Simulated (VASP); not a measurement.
# ZrPbO3 (Pm-3m) in VASP: single point with r2SCAN

Aim: the single point of ZrPbO3 with r2SCAN.

Everything below comes from runs of VASP 6.6.1. Logs are shortened: lines on timing, memory, paths and dates and some standing lists are left out, and cuts for length are marked.

## 1. The cell of the first run

The structure is cubic, space group Pm-3m (No. 221). The conventional cell has a = 4.209 Å, b = 4.209 Å, c = 4.209 Å, α = 90.00°, β = 90.00°, γ = 90.00°. Within 2.8 Å of Zr (site symmetry m-3m) lie 6 O at 2.10 Å. Pb (site symmetry m-3m) has 12 O at 2.98 Å and 8 Zr at 3.65 Å within 3.9 Å. Within 2.8 Å of O (site symmetry 4/mmm) lie 2 Zr at 2.10 Å.

## 2. Single point, r2SCAN

POSCAR reads:

```
ZrPbO3
1.0
    4.2089330000      0.0000000000      0.0000000000
    0.0000000000      4.2089330000      0.0000000000
    0.0000000000      0.0000000000      4.2089330000
Zr Pb O
1 1 3
Direct
    0.0000000000      0.0000000000      0.0000000000
    0.5000000000      0.5000000000      0.5000000000
    0.5000000000      0.0000000000      0.0000000000
    0.0000000000      0.0000000000      0.5000000000
    0.0000000000      0.5000000000      0.0000000000
```

INCAR.step1 reads:

```
ALGO = Normal ; EDIFF = 1E-5
ENCUT = 660 ; GGA = PE
GGA_COMPAT = False ; ISMEAR = 0
LASPH = True ; LCHARG = False
LREAL = False ; LWAVE = True
NBANDS = 30 ; NELM = 120
PREC = Accurate ; SIGMA = 0.1
```

INCAR.step2 reads:

```
ALGO = Normal ; EDIFF = 1E-6
ENCUT = 660 ; GGA_COMPAT = False
ISIF = 2 ; ISMEAR = 0
ISTART = 1 ; LASPH = True
LCHARG = False ; LMIXTAU = True
LREAL = False ; LWAVE = False
METAGGA = R2SCAN ; NBANDS = 30
NELM = 120 ; PREC = Accurate
SIGMA = 0.1
```

KPOINTS reads:

```
k-points
0
Gamma
  4 4 4
```

Potentials or basis: VASP PAW PBE potentials, release 64 (Zr_sv, Pb_d, O).

Launch:

```
cat potpaw_PBE.64/Zr_sv/POTCAR potpaw_PBE.64/Pb_d/POTCAR potpaw_PBE.64/O/POTCAR > POTCAR
cp INCAR.step1 INCAR
mpirun -np 1 vasp_std > vasp.out
cp INCAR.step2 INCAR
mpirun -np 1 vasp_std > vasp.out
```

OUTCAR:

```text
EDIFF = 1E-6
   ENCUT = 660
   ISIF = 2
   ISMEAR = 0
   ISTART = 1
   LASPH = True
   LREAL = False
   METAGGA = R2SCAN
   NELM = 120
   PREC = Accurate

 ion  position               nearest neighbor table
   1  0.000  0.000  0.000-   3 2.10   4 2.10   5 2.10   4 2.10   5 2.10   3 2.10   2 3.65   2 3.65
                             2 3.65   2 3.65   2 3.65   2 3.65   2 3.65   2 3.65
   2  0.500  0.500  0.500-   3 2.98   4 2.98   5 2.98   3 2.98   5 2.98   3 2.98   4 2.98   3 2.98
                             4 2.98   5 2.98   5 2.98   4 2.98   1 3.65   1 3.65   1 3.65   1 3.65
   3  0.500  0.000  0.000-   1 2.10   1 2.10   2 2.98   2 2.98   2 2.98   2 2.98
   4  0.000  0.000  0.500-   1 2.10   1 2.10   2 2.98   2 2.98   2 2.98   2 2.98
   5  0.000  0.500  0.000-   1 2.10   1 2.10   2 2.98   2 2.98   2 2.98   2 2.98

  LATTYP: Found a simple cubic cell.
 ALAT       =     4.2089330000

  Lattice vectors:

 A1 = (   4.2089330000,   0.0000000000,   0.0000000000)
 A2 = (   0.0000000000,   4.2089330000,   0.0000000000)
 A3 = (   0.0000000000,   0.0000000000,   4.2089330000)

Analysis of symmetry for initial positions (statically):
=====================================================================
 Subroutine PRICEL returns:
 Original cell was already a primitive cell.

 Routine SETGRP: Setting up the symmetry group for a
 simple cubic supercell.

 Subroutine GETGRP returns: Found 48 space group operations
 (whereof 48 operations were pure point group operations)
 out of a pool of 48 trial point group operations.

The static configuration has the point symmetry O_h .

Analysis of symmetry for dynamics (positions and initial velocities):
=====================================================================
 Subroutine PRICEL returns:
 Original cell was already a primitive cell.

 Routine SETGRP: Setting up the symmetry group for a
 simple cubic supercell.

 Subroutine GETGRP returns: Found 48 space group operations
 (whereof 48 operations were pure point group operations)
 out of a pool of 48 trial point group operations.

The dynamic configuration has the point symmetry O_h .

 Subroutine INISYM returns: Found 48 space group operations
 (whereof 48 operations are pure point group operations),
 and found     1 'primitive' translations

----------------------------------------------------------------------------------------

                                     Primitive cell

  volume of cell :      74.5617

  direct lattice vectors                    reciprocal lattice vectors
     4.208933000  0.000000000  0.000000000     0.237589907  0.000000000  0.000000000
     0.000000000  4.208933000  0.000000000     0.000000000  0.237589907  0.000000000
     0.000000000  0.000000000  4.208933000     0.000000000  0.000000000  0.237589907

  length of vectors
     4.208933000  4.208933000  4.208933000     0.237589907  0.237589907  0.237589907

  position of ions in fractional coordinates (direct lattice)
     0.000000000  0.000000000  0.000000000
     0.500000000  0.500000000  0.500000000
     0.500000000  0.000000000  0.000000000
     0.000000000  0.000000000  0.500000000
     0.000000000  0.500000000  0.000000000

  ion indices of the primitive-cell ions
   primitive index   ion index
                 1           1
                 2           2
                 3           3
                 4           4
                 5           5

----------------------------------------------------------------------------------------

 KPOINTS: k-points

Automatic generation of k-mesh.
 Grid dimensions read from file:
 generate k-points for:    4    4    4

 Generating k-lattice:

  Cartesian coordinates                     Fractional coordinates (reciprocal lattice)
     0.059397477  0.000000000  0.000000000     0.250000000  0.000000000  0.000000000
     0.000000000  0.059397477  0.000000000     0.000000000  0.250000000  0.000000000
     0.000000000  0.000000000  0.059397477     0.000000000  0.000000000  0.250000000

  Length of vectors
     0.059397477  0.059397477  0.059397477

  Shift w.r.t. Gamma in fractional coordinates (k-lattice)
     0.000000000  0.000000000  0.000000000

 Subroutine IBZKPT returns following result:
 ===========================================

 Found     10 irreducible k-points:

 Following reciprocal coordinates:
            Coordinates               Weight
  0.000000  0.000000  0.000000      1.000000
  0.250000  0.000000  0.000000      6.000000
  0.500000  0.000000  0.000000      3.000000
  0.250000  0.250000  0.000000     12.000000
  0.500000  0.250000  0.000000     12.000000
  0.500000  0.500000  0.000000      3.000000
  0.250000  0.250000  0.250000      8.000000
  0.500000  0.250000  0.250000     12.000000
  0.500000  0.500000  0.250000      6.000000
  0.500000  0.500000  0.500000      1.000000
   k-points           NKPTS =     10   k-points in BZ     NKDIM =     10   number of bands    NBANDS=     30
   number of dos      NEDOS =    301   number of ions     NIONS =      5
   total plane-waves  NPLWV =  46656
   dimension x,y,z NGX =    36 NGY =   36 NGZ =   36
   dimension x,y,z NGXF=    72 NGYF=   72 NGZF=   72
   ions per type =               1   1   3
   NGX,Y,Z   is equivalent  to a cutoff of  14.22, 14.22, 14.22 a.u.
   NGXF,Y,Z  is equivalent  to a cutoff of  28.44, 28.44, 28.44 a.u.
 SYSTEM =  unknown system
   PREC   = accura    normal or accurate (medium, high low for compatibility)
   ISTART =      1    job   : 0-new  1-cont  2-samecut
   ICHARG =      0    charge: 1-file 2-atom 10-const
   ISPIN  =      1    spin polarized calculation?
   LNONCOLLINEAR =      F non collinear calculations
   LSORBIT =      F    spin-orbit coupling
   LASPH  =      T    aspherical Exc in radial PAW
   ENCUT  =  660.0 eV  48.51 Ry    6.96 a.u.   8.82  8.82  8.82*2*pi/ulx,y,z
   NELM   =    120;   NELMIN=  2; NELMDL=  0     # of ELM steps
   EDIFF  = 0.1E-05   stopping-criterion for ELM
   LREAL  =      F    real-space projection
   EDIFFG = 0.1E-04   stopping-criterion for IOM
   NSW    =      0    number of steps for IOM
   IBRION =     -1    ionic relax: 0-MD 1-quasi-New 2-CG
   NFREE  =      0    steps in history (QN), initial steepest desc. (CG)
   ISIF   =      2    stress and relaxation
   ISYM   =      2    0-nonsym 1-usesym 2-fastsym
   POTIM  = 0.5000    time-step for ionic-motion
   TEBEG  =    0.0;   TEEND  =   0.0 temperature during run
   PSTRESS=    0.0 pullay stress
   NELECT =      44.0000    total number of electrons
   NUPDOWN=      -1.0000    fix difference up-down
   EMIN   =  10.00;   EMAX   =-10.00  energy-range for DOS
   EFERMI =   0.00;   METHOD = LEGACY
   ISMEAR =     0;   SIGMA  =   0.10  broadening in eV -4-tet -1-fermi 0-gaus
   EFERMI_NEDOS =   21; number of points for ismear=-14 and -15
   IALGO  =     38    algorithm
   IMIX   =      4    mixing-type and parameters
     AMIX     =   0.40;   BMIX     =  1.00
     AMIX_MAG =   1.60;   BMIX_MAG =  1.00
  volume/ion in A,a.u.               =      14.91       100.63
  Fermi-wavevector in a.u.,A,eV,Ry     =   1.373158  2.594892 25.654625  1.885562
  Thomas-Fermi vector in A             =   2.498700
   LORBIT       =      0    0 simple, 1 ext, 2 COOP (PROOUT), +10 PAW based schemes
   METAGGA = R2SCAN    functional components
   LHFCALC =     F    Hartree Fock is set to
   AEXX    =    0.0000 exact exchange contribution
   IVDW    =     0    specifies the selected vdW correction
   LEPSILON=     F    determine dielectric tensor
   LRPA    =     F    only Hartree local field effects (RPA)
 non-spin polarized calculation
 Gauss-broadening in eV      SIGMA  =   0.10
  energy-cutoff  :      660.00
  volume of cell :       74.56
 maximum number of plane-waves:      2897
 NGX is ok and might be reduce to    36
   NGX = 17   NGY = 17   NGZ = 17

 number of electron      44.0000012 magnetization

 Free energy of the ion-electron system (eV)
  ---------------------------------------------------
  ext. energy  EPLUGINS =         0.00000000
  ---------------------------------------------------
  free energy    TOTEN  =      -110.32317125 eV

  energy without entropy =     -110.32317125  energy(sigma->0) =     -110.32317125

 E-fermi :   5.3573     XC(G=0): -11.3826

 val. band max:        4.8070595595   @ k =   0.5000   0.5000   0.0000
 cond. band min:       7.5307500396   @ k =   0.5000   0.0000   0.0000
 fundamental gap:      2.7236904801
 Fermi energy:         5.3573180762

 k-point     1 :       0.0000    0.0000    0.0000
  band No.  band energies     occupation
      1     -43.8777      2.00000
      2     -21.2841      2.00000
      3     -21.2841      2.00000
      4     -21.2841      2.00000
      5     -12.8206      2.00000
      6     -12.4255      2.00000
[... 22 lines left out ...]
     29      12.4826      0.00000
     30      12.4826      0.00000

 k-point     2 :       0.2500    0.0000    0.0000
  band No.  band energies     occupation
      1     -43.8760      2.00000
      2     -21.4218      2.00000
      3     -21.2813      2.00000
      4     -21.2813      2.00000
      5     -12.6659      2.00000
      6     -12.3659      2.00000
[... 22 lines left out ...]
     29      12.5363      0.00000
     30      14.0574      0.00000

 k-point     3 :       0.5000    0.0000    0.0000
  band No.  band energies     occupation
      1     -43.8743      2.00000
      2     -21.5515      2.00000
      3     -21.2786      2.00000
      4     -21.2786      2.00000
      5     -12.5842      2.00000
      6     -12.2952      2.00000
[... 22 lines left out ...]
     29      12.5747      0.00000
     30      15.1054      0.00000

 k-point     4 :       0.2500    0.2500    0.0000
  band No.  band energies     occupation
      1     -43.8743      2.00000
      2     -21.4195      2.00000
      3     -21.4171      2.00000
      4     -21.2784      2.00000
      5     -12.5520      2.00000
      6     -12.0511      2.00000
[... 154 lines left out ...]
     29      14.8956      0.00000
     30      16.2755      0.00000

 k-point     9 :       0.5000    0.5000    0.2500
  band No.  band energies     occupation
      1     -43.8691      2.00000
      2     -21.5400      2.00000
      3     -21.5400      2.00000
      4     -21.4086      2.00000
      5     -12.1952      2.00000
      6     -11.7957      2.00000
[... 22 lines left out ...]
     29      15.2291      0.00000
     30      16.7891      0.00000

 k-point    10 :       0.5000    0.5000    0.5000
  band No.  band energies     occupation
      1     -43.8674      2.00000
      2     -21.5369      2.00000
      3     -21.5369      2.00000
      4     -21.5369      2.00000
      5     -11.8983      2.00000
      6     -11.8983      2.00000
[... 22 lines left out ...]
     29      15.8912      0.00000
     30      15.8912      0.00000

------------------------ aborting loop because EDIFF is reached ----------------------------------------

  FORCE on cell =-STRESS in cart. coord.  units (eV):
  Direction    XX          YY          ZZ          XY          YZ          ZX
  --------------------------------------------------------------------------------------
  -------------------------------------------------------------------------------------
  Total       -2.5602758     -2.5602758     -2.5602758     -0.0000000     -0.0000000     -0.0000000
  in kB      -55.0150224    -55.0150224    -55.0150224     -0.0000000     -0.0000000     -0.0000000
  external PRESSURE =     -55.0150224 kB  Pullay stress =       0.0000000 kB

 VOLUME and BASIS-vectors are now :
 -----------------------------------------------------------------------------
  energy-cutoff  :      660.00
  volume of cell :       74.56
      direct lattice vectors                 reciprocal lattice vectors
     4.208933000  0.000000000  0.000000000     0.237589907  0.000000000  0.000000000
     0.000000000  4.208933000  0.000000000     0.000000000  0.237589907  0.000000000
     0.000000000  0.000000000  4.208933000     0.000000000  0.000000000  0.237589907

 POSITION                                       TOTAL-FORCE (eV/Angst)
 -----------------------------------------------------------------------------------
      0.00000      0.00000      0.00000         0.000000      0.000000      0.000000
      2.10447      2.10447      2.10447         0.000000      0.000000      0.000000
      2.10447      0.00000      0.00000         0.000000      0.000000      0.000000
      0.00000      0.00000      2.10447         0.000000      0.000000      0.000000
      0.00000      2.10447      0.00000         0.000000      0.000000      0.000000
 -----------------------------------------------------------------------------------
    total drift:                                0.000000      0.000000     -0.000000

  FREE ENERGIE OF THE ION-ELECTRON SYSTEM (eV)
  ---------------------------------------------------
  free  energy   TOTEN  =      -110.3231712451 eV

  energy  without entropy=     -110.3231712451  energy(sigma->0) =     -110.32317125
```

Run time: 1.8 min. Hardware: 1 thread of Intel Xeon 8481C, shared host; peak memory 0.23 GiB.

What came out:

| Item | Value |
| --- | --- |
| Free energy | -110.3232 eV |
| Pressure | -5.5 GPa |
| Band gap on the k mesh | 2.72 eV (least direct gap 2.86 eV) |

Caveat: the cell stands under tension; the PAW data sets were made with another functional, which shifts forces and pressure a little; spin-orbit coupling is left out, which moves the levels of the heavy elements.
